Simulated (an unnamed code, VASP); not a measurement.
# Pb (fcc) in two plane-wave programs

Wanted: the spread between two codes on one cell, functional and k mesh. The cell is taken from a series of runs on this material, whose earlier steps may have relaxed, scaled, displaced or heated it; both programs get it as it stands.

Program: the unnamed code. Level of theory: plane waves, with VASP 6.6.1 beside it; HSE06. Results are calculated unless marked as measured.

**1. Starting point**

It takes space group Fm-3m (No. 225, cubic). The conventional cell has a = 4.932 Å, b = 4.932 Å, c = 4.932 Å, α = 90.00°, β = 90.00°, γ = 90.00°. Nearest to Pb lie 12 Pb at 3.49 Å.

**2. VASP: single point, HSE06**

With cell and atoms fixed, the geometry can't cause a difference; cores, projectors, grids and the points listed under the comparison can.

Lines of VASP's logs that name or quote its potential files are left out.

The run reads the wave functions of an earlier VASP run, which isn't shown here.

File INCAR:

```
SYSTEM = Pb
PREC = Accurate
ENCUT = 400
EDIFF = 1E-06
NELM = 100
ISMEAR = -1
SIGMA = 0.05
LREAL = .FALSE.
ALGO = Normal
LHFCALC = .TRUE.
AEXX = 0.25
GGA = PE
HFSCREEN = 0.208
LASPH = .TRUE.
NBANDS = 13
PRECFOCK = Fast
LORBIT = 11
LWAVE = .FALSE.
LCHARG = .FALSE.
KPAR = 8
ISIF = 2
```

File POSCAR:

```
Pb
1.0
    0.0000000000      2.4662443818      2.4662443818
    2.4662443818      0.0000000000      2.4662443818
    2.4662443818      2.4662443818      0.0000000000
Pb
1
Direct
    0.0000000000      0.0000000000      0.0000000000
```

File KPOINTS:

```
Automatic mesh
0
Gamma
8 8 8
0 0 0
```

Potentials, in the order of the species: Pb_d (PBE family, release 64).

On the command line:

```bash
$ mpirun -np 8 vasp_std
```

Numbers of over 12 decimals in the logs are rounded to 6 here.

The log of the run:

```text
[banner, memory and clock lines left out]
running    8 mpi-ranks, on    1 nodes
 distrk:  each k-point on    1 cores,    8 groups
 distr:  one band on    1 cores,    1 groups

 POSCAR found type information on POSCAR Pb
 POSCAR found :  1 types and       1 ions
|                                                                             |
|           W    W    AA    RRRRR   N    N  II  N    N   GGGG   !!!           |
|           W    W   A  A   R    R  NN   N  II  NN   N  G    G  !!!           |
|           W    W  A    A  R    R  N N  N  II  N N  N  G       !!!           |
|           W WW W  AAAAAA  RRRRR   N  N N  II  N  N N  G  GGG   !            |
|           WW  WW  A    A  R   R   N   NN  II  N   NN  G    G                |
|           W    W  A    A  R    R  N    N  II  N    N   GGGG   !!!           |
|                                                                             |
|     For optimal performance we recommend to set                             |
|       NCORE = 2 up to number-of-cores-per-socket                            |
|     NCORE specifies how many cores store one orbital (NPAR=cpu/NCORE).      |
|     This setting can greatly improve the performance of VASP for DFT.       |
|     The default, NCORE=1 might be grossly inefficient on modern             |
|     multi-core architectures or massively parallel machines. Do your        |
|     Unfortunately you need to use the default for GW and RPA                |
|     calculations (for HF NCORE is supported but not extensively tested      |
|     yet).                                                                   |
|                                                                             |

 LDA part: xc-table for (Slater+PW92), standard interpolation
 found WAVECAR, reading the header
 POSCAR, INCAR and KPOINTS ok, starting setup
 FFT: planning ... GRIDC
 FFT: planning ... GRID_SOFT
 FFT: planning ... GRID
 reading WAVECAR
 the WAVECAR file was read successfully
 initial charge from wavefunction
 entering main loop
       N       E                     dE             d eps       ncg     rms          rms(c)
DAV:   1    -0.409226375873E+01   -0.40923E+01   -0.19476E-01   874   0.749E+00    0.346E-01
DAV:   2    -0.409296301586E+01   -0.69926E-03   -0.58460E-03   979   0.814E-01    0.201E-01
DAV:   3    -0.409275086758E+01    0.21215E-03   -0.10397E-03   999   0.542E-01    0.101E-01
DAV:   4    -0.409277528053E+01   -0.24413E-04   -0.14671E-04  1085   0.206E-01    0.548E-02
DAV:   5    -0.409279424556E+01   -0.18965E-04   -0.14613E-05  1010   0.635E-02    0.318E-02
DAV:   6    -0.409280278098E+01   -0.85354E-05   -0.22821E-06   897   0.201E-02    0.192E-02
DAV:   7    -0.409280662754E+01   -0.38466E-05   -0.44476E-07   612   0.740E-03    0.117E-02
DAV:   8    -0.409280852624E+01   -0.18987E-05   -0.31082E-07   557   0.580E-03    0.728E-03
DAV:   9    -0.409280952918E+01   -0.10029E-05   -0.15255E-07   557   0.521E-03    0.444E-03
DAV:  10    -0.409281007758E+01   -0.54840E-06   -0.91251E-08   527   0.331E-03
   1 F= -.40928101E+01 E0= -.40914024E+01  d E =-.281526E-02
```

Hardware: 8 MPI ranks of AMD EPYC 9R45 (Zen 5), shared host.

Parts of OUTCAR (step 2):

```text
ion  position               nearest neighbor table
   1  0.000  0.000  0.000-

  LATTYP: Found a face centered cubic cell.
 ALAT       =     4.9324887636

 Subroutine GETGRP returns: Found 48 space group operations
 (whereof 48 operations were pure point group operations)

The static configuration has the point symmetry O_h .

 Found     29 irreducible k-points:

   k-points           NKPTS =     29   k-points in BZ     NKDIM =    512   number of bands    NBANDS=     13

   dimension x,y,z NGX =    24 NGY =   24 NGZ =   24
   dimension x,y,z NGXF=    48 NGYF=   48 NGZF=   48

   ENCUT  =  400.0 eV  29.40 Ry    5.42 a.u.   5.69  5.69  5.69*2*pi/ulx,y,z

   NELECT =      14.0000    total number of electrons

 k-points in reciprocal lattice and weights: Automatic mesh
   0.00000000  0.00000000  0.00000000       0.002
   0.12500000  0.00000000  0.00000000       0.016
   0.25000000  0.00000000  0.00000000       0.016
   0.37500000  0.00000000  0.00000000       0.016
   0.50000000  0.00000000  0.00000000       0.008
   0.12500000  0.12500000  0.00000000       0.012
   0.25000000  0.12500000  0.00000000       0.047
   0.37500000  0.12500000  0.00000000       0.047
   0.50000000  0.12500000  0.00000000       0.047
[...]
-0.37500000  0.50000000  0.12500000       0.023
  -0.25000000  0.50000000  0.25000000       0.012

  exchange ACFDT corr.  =         0.00000000  see jH, gK, PRB 81, 115126

 average (electrostatic) potential at core
       1 -84.3451

 E-fermi :   7.3236

 k-point     1 :       0.0000    0.0000    0.0000
  band No.  band energies     occupation
    ...
      2     -11.6804      2.00000
      3     -11.6804      2.00000
      4     -11.5280      2.00000
      5     -11.5280      2.00000
      6      -5.8433      2.00000
      7      15.5936      0.00000
      8      15.5936      0.00000
      9      15.5936      0.00000
     10      17.8197      0.00000
     11      19.5919      0.00000
    ...

 k-point     2 :       0.1250    0.0000    0.0000
  band No.  band energies     occupation
    ...
      2     -11.6589      2.00000
      3     -11.6589      2.00000
      4     -11.5277      2.00000
      5     -11.5277      2.00000
      6      -5.5025      2.00000
      7      12.5026      0.00000
      8      15.2036      0.00000
      9      15.2036      0.00000
     10      17.3559      0.00000
     11      20.7259      0.00000
    ...

 k-point     3 :       0.2500    0.0000    0.0000
  band No.  band energies     occupation
    ...
      2     -11.6417      2.00000
      3     -11.6417      2.00000
      4     -11.4911      2.00000
      5     -11.4911      2.00000
      6      -4.4809      2.00000
      7       8.2108      0.00000
      8      14.4521      0.00000
      9      14.4521      0.00000
     10      17.0014      0.00000
     11      19.6529      0.00000
    ...

  Total        0.3357438      0.3357438      0.3357438     -0.0000000     -0.0000000      0.0000000
  in kB       17.9299978     17.9299978     17.9299978     -0.0000000     -0.0000000      0.0000000
  external PRESSURE =      17.9299978 kB  Pullay stress =       0.0000000 kB

  energy-cutoff  :      400.00
  volume of cell :       30.00
      direct lattice vectors                 reciprocal lattice vectors
     0.000000000  2.466244382  2.466244382    -0.202737411  0.202737411  0.202737411
     2.466244382  0.000000000  2.466244382     0.202737411 -0.202737411  0.202737411
     2.466244382  2.466244382  0.000000000     0.202737411  0.202737411 -0.202737411

 POSITION                                       TOTAL-FORCE (eV/Angst)
 -----------------------------------------------------------------------------------
      0.00000      0.00000      0.00000         0.000000     -0.000000     -0.000000
 -----------------------------------------------------------------------------------
    total drift:                               -0.000000     -0.000000     -0.000000

  FREE ENERGIE OF THE ION-ELECTRON SYSTEM (eV)
  ---------------------------------------------------
  free  energy   TOTEN  =        -4.0928100776 eV

  energy  without entropy=       -4.0899948203  energy(sigma->0) =       -4.09140245

 total charge
# of ion       s       p       d       tot
------------------------------------------
    1        1.426   0.745   9.812  11.982

[... 3 further parts left out ...]
```

The run ends at a pressure of 1.79 GPa.

**3. The unnamed code: single point, HSE06**

The unnamed code runs on its default PAW (the set named soft_2) files.

The same cell, functional, mesh and smearing now go to the unnamed code.

File input.yaml:

```yaml
crystal:
  lattice:
    - [0.0, 2.4662443818, 2.4662443818]
    - [2.4662443818, 0.0, 2.4662443818]
    - [2.4662443818, 2.4662443818, 0.0]
  atoms:
    - { symbol: Pb, position: [0.0, 0.0, 0.0] }
basis:
  ecutwfc: 420
  xc_grid: 2
hamiltonian:
  xc: hse06
kpoints:
  mp_grid: { grid: [8, 8, 8] }
scf:
  occupations: { method: fermi_dirac, width: 0.05 }
  max_iter: 150
output:
  forces: true
  stress: true
checkpoint:
  write: "../Pb.hse06.run"
  compress: false
  write_wavefunctions: false
  write_every: 100000
```

On the command line:

```bash
$ dft run input.yaml --threads 8 --pin off --max-ram 13189MiB --backend cpu --events-out ev --progress --plain --runs-dir out
```

The log of the run:

```text
Warning: output.stress: scf.convergence.dr2_threshold = 1e-7 eV (the SCF's general default) is looser than the 1e-10 eV advised for a printed stress (1e-10 eV for each atom of the cell: 1). What an SCF threshold leaves in a stress goes as its square root, and in the free energy as the threshold itself, and one threshold admits the most on a small cell: [figures from the program's tests cut] Set scf.convergence.dr2_threshold to 1e-10 eV or tighter. The threshold is an SCF's pass mark: one that does not reach it within its budget of iterations ends unconverged, or closes short of it on a stop that the run arms, and scf.convergence.dr2_threshold's page says what that costs each kind of run
Warning: output.stress: scf.exx.energy_threshold = 1e-6 eV is looser than the 1e-8 eV advised for a stress under a hybrid functional (1e-8 eV for each atom of the cell: 1). Every SCF of the exchange loop can meet its threshold on dr2 while the loop round them stops early: no threshold on dr2 bounds what that leaves in the stress. Set scf.exx.energy_threshold to 1e-8 eV or tighter. The threshold is the loop's pass mark: a loop that does not reach it within its budget of cycles ends unconverged, and scf.exx.energy_threshold's page has the law
Engine: dft, aarch64-unknown-linux-gnu
Pseudopotentials: kind: paw
Pseudopotential: Pb, paw, valence charge 14, recommended cutoff 420 eV (normal), Pb.paw
Functional definition: HSE06
  parameter a = 0.25
  parameter omega = 0.11/bohr
  exchange = pbe_x - a*pbe_x_sr(omega) + a*exact_x_sr(omega)
  correlation = pbe_c
Crystal: 1 atoms, lattice volume = 30.001 Å³
Basis set: ecut = 420 eV, 561 PW (Γ), exchange–correlation on 48×48×48 points (8 copies of the dense FFT grid, shifted against one another)
Bands: 11, of which v1, the nominal top of the filled ones, is band 7 counted from 1 (6 counted from 0)
Symmetry: 48 space group operations
Space group: Fm-3m (ITA 225), of the structure as read, at distance tolerance 3.1e-5 Å
k-points: 29 of 512
Non-local potential: Pb, projectors of the file, l = 0: 2, l = 1: 2, l = 2: 2, l = 3: 2
PAW form: soft (Blöchl's): semilocal exchange-correlation on the pseudo side does not see the compensation charge
PAW frozen core: Pb, regenerated for the run's functional, and the local potential with it (the file was generated under x = pbe(κ = 0.804, μ = 0.219515), c = pbe(β = 0.066725))
PAW one-centre angular grid: Pb, 590 points (default); XC on 64 Gauss nodes
Initial density: superposition of atomic densities (neutral atoms: chi_scale 0, normalization atom), corrected by the library's trained network
Initial wavefunctions: pseudopotential atomic-orbital guess
Functional: x = pbe(κ = 0.804, μ = 0.219515), c = pbe(β = 0.066725), warm-up for x = pbe(κ = 0.804, μ = 0.219515) + 0.25 (exact − pbe) at short range (hse, ω = 0.207870 Å⁻¹), c = pbe(β = 0.066725); HSE06 as pw.x's `hse` composes it (authors' and Libxc's form: `xc: wpbeh`)
SCF iter   1: F=—  HF=-11906.412914 eV  |F-HF|=—  |Δ(HF+E_count)|=         —  Δρ=6.13e-4  dr2=1.35e-4  ethr=1.77e-3  ⟨swp⟩=10.7  Hψ=1565  notcnv=0
preconditioner: auto → none  [insulator: Δε(μ)=0.254 eV  Ē_g=20.037 eV  σ=0.050 eV  W_gap=0.85  n_scr=8 (ndim 8)  ℏωp=25.4 eV  f_vac=0.000  D(μ)=0.28/eV (n_scr^D=0)]
SCF iter   2: F=—  HF=-11906.413039 eV  |F-HF|=—  |Δ(HF+E_count)|=   1.24e-4  Δρ=3.07e-4  dr2=1.59e-5  ethr=9.65e-7  ⟨swp⟩=4.4  Hψ=1001  notcnv=0  defer=5
SCF iter   3: F=—  HF=-11906.413052 eV  |F-HF|=—  |Δ(HF+E_count)|=   1.29e-5  Δρ=1.19e-4  dr2=2.19e-6  ethr=1.14e-7  ⟨swp⟩=2.1  Hψ=528  notcnv=0  defer=2
iter 4 solved again at ethr=1.60e-10 eV; its pass at ethr=1.57e-8 eV (dr2=2.24e-8 eV) is discarded
SCF iter   4: F=—  HF=-11906.413054 eV  |F-HF|=—  |Δ(HF+E_count)|=   2.37e-6  Δρ=1.09e-5  dr2=1.70e-8  ethr=1.60e-10  ⟨swp⟩=3.9  Hψ=1384  notcnv=0
eigensolver tolerance schedule: the retry pair's looser diagonalisation over-reported the residual by 0.32 of it (diagonalisation noise at 0.32 of the residual, at the tolerance the schedule requests for it); recorded, not acted on — ethr = c·dr2/N_el stays at c = 1.0e-1
SCF iter   5: F=—  HF=-11906.413054 eV  |F-HF|=—  |Δ(HF+E_count)|=   1.90e-8  Δρ=3.58e-6  dr2=1.62e-9  ethr=1.22e-10  ⟨swp⟩=3.0  Hψ=571  notcnv=0
SCF iter   6: F=-11906.413054 eV  HF=-11906.413054 eV  |F-HF|=5.46e-12  |Δ(HF+E_count)|=   4.78e-9  Δρ=2.85e-7  dr2=1.88e-11  ethr=1.16e-11  ⟨swp⟩=3.8  Hψ=761  notcnv=0
SCF 1 converged in 6 iterations: F = -11906.413054 eV  dr2 = 1.88e-11
  greatest PAW one-centre occupation: 0.978 electrons in one spin orbital (limit 2), on the Pb atom at site 0 (counted from 0), in its partial waves of l = 2
Initial density: handed on by an earlier stage of this run
Initial wavefunctions: those handed on with the density
Functional: x = pbe(κ = 0.804, μ = 0.219515) + 0.25 (exact − pbe) at short range (hse, ω = 0.207870 Å⁻¹), c = pbe(β = 0.066725); HSE06 as pw.x's `hse` composes it (authors' and Libxc's form: `xc: wpbeh`)
Exchange kernel: α = 0.2500, screened, ω = 0.2079 Å⁻¹, Wigner–Seitz truncation, v(0) = 1046.9085 eV·Å³, q-mesh 8×8×8, nearest image of the exchange supercell L = 27.90 Å, pair-density grid 15×15×15, without the augmentation charges, whose exchange is taken in its separable form by FFT convolution over the k-point mesh (sized by the pseudopotential files, 20×20×20 at the most), smooth part of the exact exchange by density-matrix convolution
Frozen-core exchange: fock
iter 1 solved again at ethr=5.91e-5 eV; its pass at ethr=1.00e-1 eV (dr2=8.27e-3 eV) is discarded
SCF iter   1: F=—  HF=-11910.053014 eV  |F-HF|=—  |Δ(HF+E_count)|=         —  Δρ=6.62e-3  dr2=8.57e-3  ethr=5.91e-5  ⟨swp⟩=4.6  Hψ=1720  notcnv=0
preconditioner: auto → none  [insulator: Δε(μ)=0.256 eV  Ē_g=22.136 eV  σ=0.050 eV  W_gap=0.85  n_scr=8 (ndim 8)  ℏωp=25.4 eV  f_vac=0.000  D(μ)=0.27/eV (n_scr^D=0)]
SCF iter   2: F=—  HF=-11910.050564 eV  |F-HF|=—  |Δ(HF+E_count)|=   2.45e-3  Δρ=1.80e-3  dr2=6.09e-4  ethr=5.57e-5  ⟨swp⟩=3.0  Hψ=710  notcnv=0
SCF iter   3: F=—  HF=-11910.052281 eV  |F-HF|=—  |Δ(HF+E_count)|=   1.72e-3  Δρ=1.08e-3  dr2=1.79e-4  ethr=3.50e-6  ⟨swp⟩=4.0  Hψ=789  notcnv=0
SCF iter   4: F=—  HF=-11910.052264 eV  |F-HF|=—  |Δ(HF+E_count)|=   1.74e-5  Δρ=2.52e-4  dr2=1.53e-5  ethr=1.24e-6  ⟨swp⟩=2.0  Hψ=536  notcnv=0
SCF iter   5: F=—  HF=-11910.052264 eV  |F-HF|=—  |Δ(HF+E_count)|=   2.10e-7  Δρ=4.97e-6  dr2=2.18e-6  ethr=7.31e-8  ⟨swp⟩=2.5  Hψ=577  notcnv=0
SCF iter   6: F=-11910.052286 eV  HF=-11910.052286 eV  |F-HF|=6.69e-8  |Δ(HF+E_count)|=   2.22e-5  Δρ=5.10e-5  dr2=4.47e-7  ethr=4.10e-11  ⟨swp⟩=6.1  Hψ=1464  notcnv=0  defer=8
SCF 2 stopped early in 6 iterations: F = -11910.052286 eV  dr2 = 4.47e-7
hybrid outer 1: dexx = +1.782e-3 eV, tail = 5.25e-6 eV
Exchange kernel: α = 0.2500, screened, ω = 0.2079 Å⁻¹, Wigner–Seitz truncation, v(0) = 1046.9085 eV·Å³, q-mesh 8×8×8, nearest image of the exchange supercell L = 27.90 Å, pair-density grid 15×15×15, without the augmentation charges, whose exchange is taken in its separable form by FFT convolution over the k-point mesh (sized by the pseudopotential files, 20×20×20 at the most), smooth part of the exact exchange by density-matrix convolution
Frozen-core exchange: fock
SCF iter   1: F=—  HF=-11910.052235 eV  |F-HF|=—  |Δ(HF+E_count)|=         —  Δρ=1.90e-5  dr2=1.43e-7  ethr=1.88e-7  ⟨swp⟩=3.3  Hψ=677  notcnv=0
preconditioner: auto → none  [insulator: Δε(μ)=0.245 eV  Ē_g=22.061 eV  σ=0.050 eV  W_gap=0.84  n_scr=8 (ndim 8)  ℏωp=25.4 eV  f_vac=0.000  D(μ)=0.29/eV (n_scr^D=0)]
SCF iter   2: F=-11910.052235 eV  HF=-11910.052235 eV  |F-HF|=8.73e-11  |Δ(HF+E_count)|=   1.21e-7  Δρ=6.46e-6  dr2=9.68e-9  ethr=7.81e-10  ⟨swp⟩=4.0  Hψ=875  notcnv=0
SCF 3 converged in 2 iterations: F = -11910.052235 eV  dr2 = 9.68e-9
  Residual-converged pass: ⟨swp⟩=3.1  Hψ=705  notcnv=0  max |occ|·‖R‖ = 2.3e-6 eV (tolerance 2.4e-6 eV)  dr2=9.66e-9  dr2_onsite=1.36e-9  max |Δocc| = 2.7e-11
hybrid outer 2: dexx = +2.620e-8 eV, tail = 2.33e-8 eV, Δε = 2.36e-3 eV (about 2.07e-4 eV left of the loop's levels)
hybrid SCF converged: 2 outer / 8 inner (+6 warm-up), last move |dexx| = 2.62e-8 eV, tail = 2.33e-8 eV
Stability not checked: this state was not tested for a lower state beside it, because the functional holds exact exchange (a hybrid, or Hartree-Fock), whose exchange loop this test does not read (fock_operator; see scf.lower_state_search)
Free energy (F): -11910.052235 eV
Frozen-core exchange: fock
Harris-Foulkes:  -11910.052235 eV  (|F-HF|=8.73e-11)
Internal energy: -11910.049381 eV  (E = F + TS)
E sigma→0 (E₀):  -11910.050808 eV
Entropy (-TS):   -0.002854 eV (-2.854 meV/atom)
Fermi energy:    11.041521 eV
--- Per-component energies (eV) ---
  E_band       = -57.382685
  E_kinetic    = 288.747010
  E_local      = -1008.317653  (includes V_loc(G=0)·N_el)
  E_nonlocal   = 349.476714
  E_hartree    = 402.864369
  E_xc         = -175.751406
  E_vxc        = -105.920320  (∫ρ·V_xc dr)
  E_exx        = -31.277388  (= α·E_x^exact, valence–valence)
  E_paw        = -10424.411336  (= ΣΔE_a)
  E_vpaw       = -324.540263  (= ΣTr[D̂ρ^β])
  E_aug_tail   = 0.000052  (compensation charges beyond the density's cutoff)
  E_ewald      = -1311.710655
  E_core_change = 0.330912  (= ΣΔE_core)
  E_smearing   = -0.002854  (= −TS)
  E_closure    = -0.000000  (closes the sum)
  Σ components = -11910.052235   (vs F -11910.052235, Δ=0.00e0)
--- Forces (eV/Å), atoms counted from 1 ---
  atom   1  Pb     0.00000000    -0.00000000    -0.00000000
  max |Σ_I F_I| component: 8.22e-31 eV/Å
--- Stress (GPa, compression-positive) ---
        1.831069       0.000000      -0.000000
        0.000000       1.831069       0.000000
       -0.000000       0.000000       1.831069
  P = ⅓ Tr σ = 1.8311 GPa (18.311 kbar)
--- Band table (eV; the first three rows and the last of 29) ---
  k-point 0: bands = ["-7.9851", "-7.9851", "-7.9851", "-7.8322", "-7.8322", "-2.1202", "19.3038", "19.3038", "19.3038", "21.4705"]
  k-point 1: bands = ["-7.9869", "-7.9636", "-7.9636", "-7.8319", "-7.8319", "-1.7792", "16.2176", "18.9156", "18.9156", "21.0304"]
  k-point 2: bands = ["-7.9969", "-7.9463", "-7.9463", "-7.7954", "-7.7954", "-0.7571", "11.9284", "18.1644", "18.1644", "20.6915"]
  k-point 28: bands = ["-7.9745", "-7.9242", "-7.9242", "-7.7827", "-7.6537", "3.9105", "9.4578", "9.4578", "11.3334", "22.7749"]
  guard bands above this table: 1 of the run's 11 bands, where the rule asks 2: the bands that hold charge and the lowest empty level above them stay in the table. The solve was not asked for them (output.publish_guard_bands: true or output.eigenvalues: true publishes all)
```

Elapsed: 8.9 s, on 8 threads of Arm Neoverse V2, shared host.

The column dr2 measures how far the density is from self-consistency, as an energy; F and HF (Harris–Foulkes) agree once it is small.

The run ends at a pressure of 1.83 GPa.

**4. Differences**

Known differences besides the potentials themselves: exact exchange at q = 0 is treated differently, which shows on coarse meshes; VASP keeps PBE cores, the unnamed code makes them for the functional; the cutoff is 420 eV in the unnamed code and 400 eV in VASP; VASP takes a coarser grid for exact exchange (PRECFOCK = Fast). Total energies have different zeros and are not compared.

The two programs side by side:

```tsv
quantity	unnamed code	VASP	difference
pressure (GPa)	1.83	1.79	+0.04
```

**5. Summary of results**

```json
{"difference in pressure (single point, HSE06)": "0.038 GPa"}
```

What this shows: The difference in pressure is 0.038 GPa (single point, HSE06), within the 1 GPa picked in this series as the mark of a large difference. How closely two codes agree says nothing of how well the functional describes the real material.

[Lines on the potential files, build, host, timing and source positions are cut from VASP's logs without a mark.]

[Logs are printed without paths, hosts, clocks, repeated set-up lines and the standing remarks that a program may print on its own settings, such as how far it seeks lower states.]

[Hosts, paths, dates, database ids (printed as entryN), source tags and the programs' standing remarks are cut or masked in the printed files.]

[VASP runs that did not converge can be left out without a line of their own.]
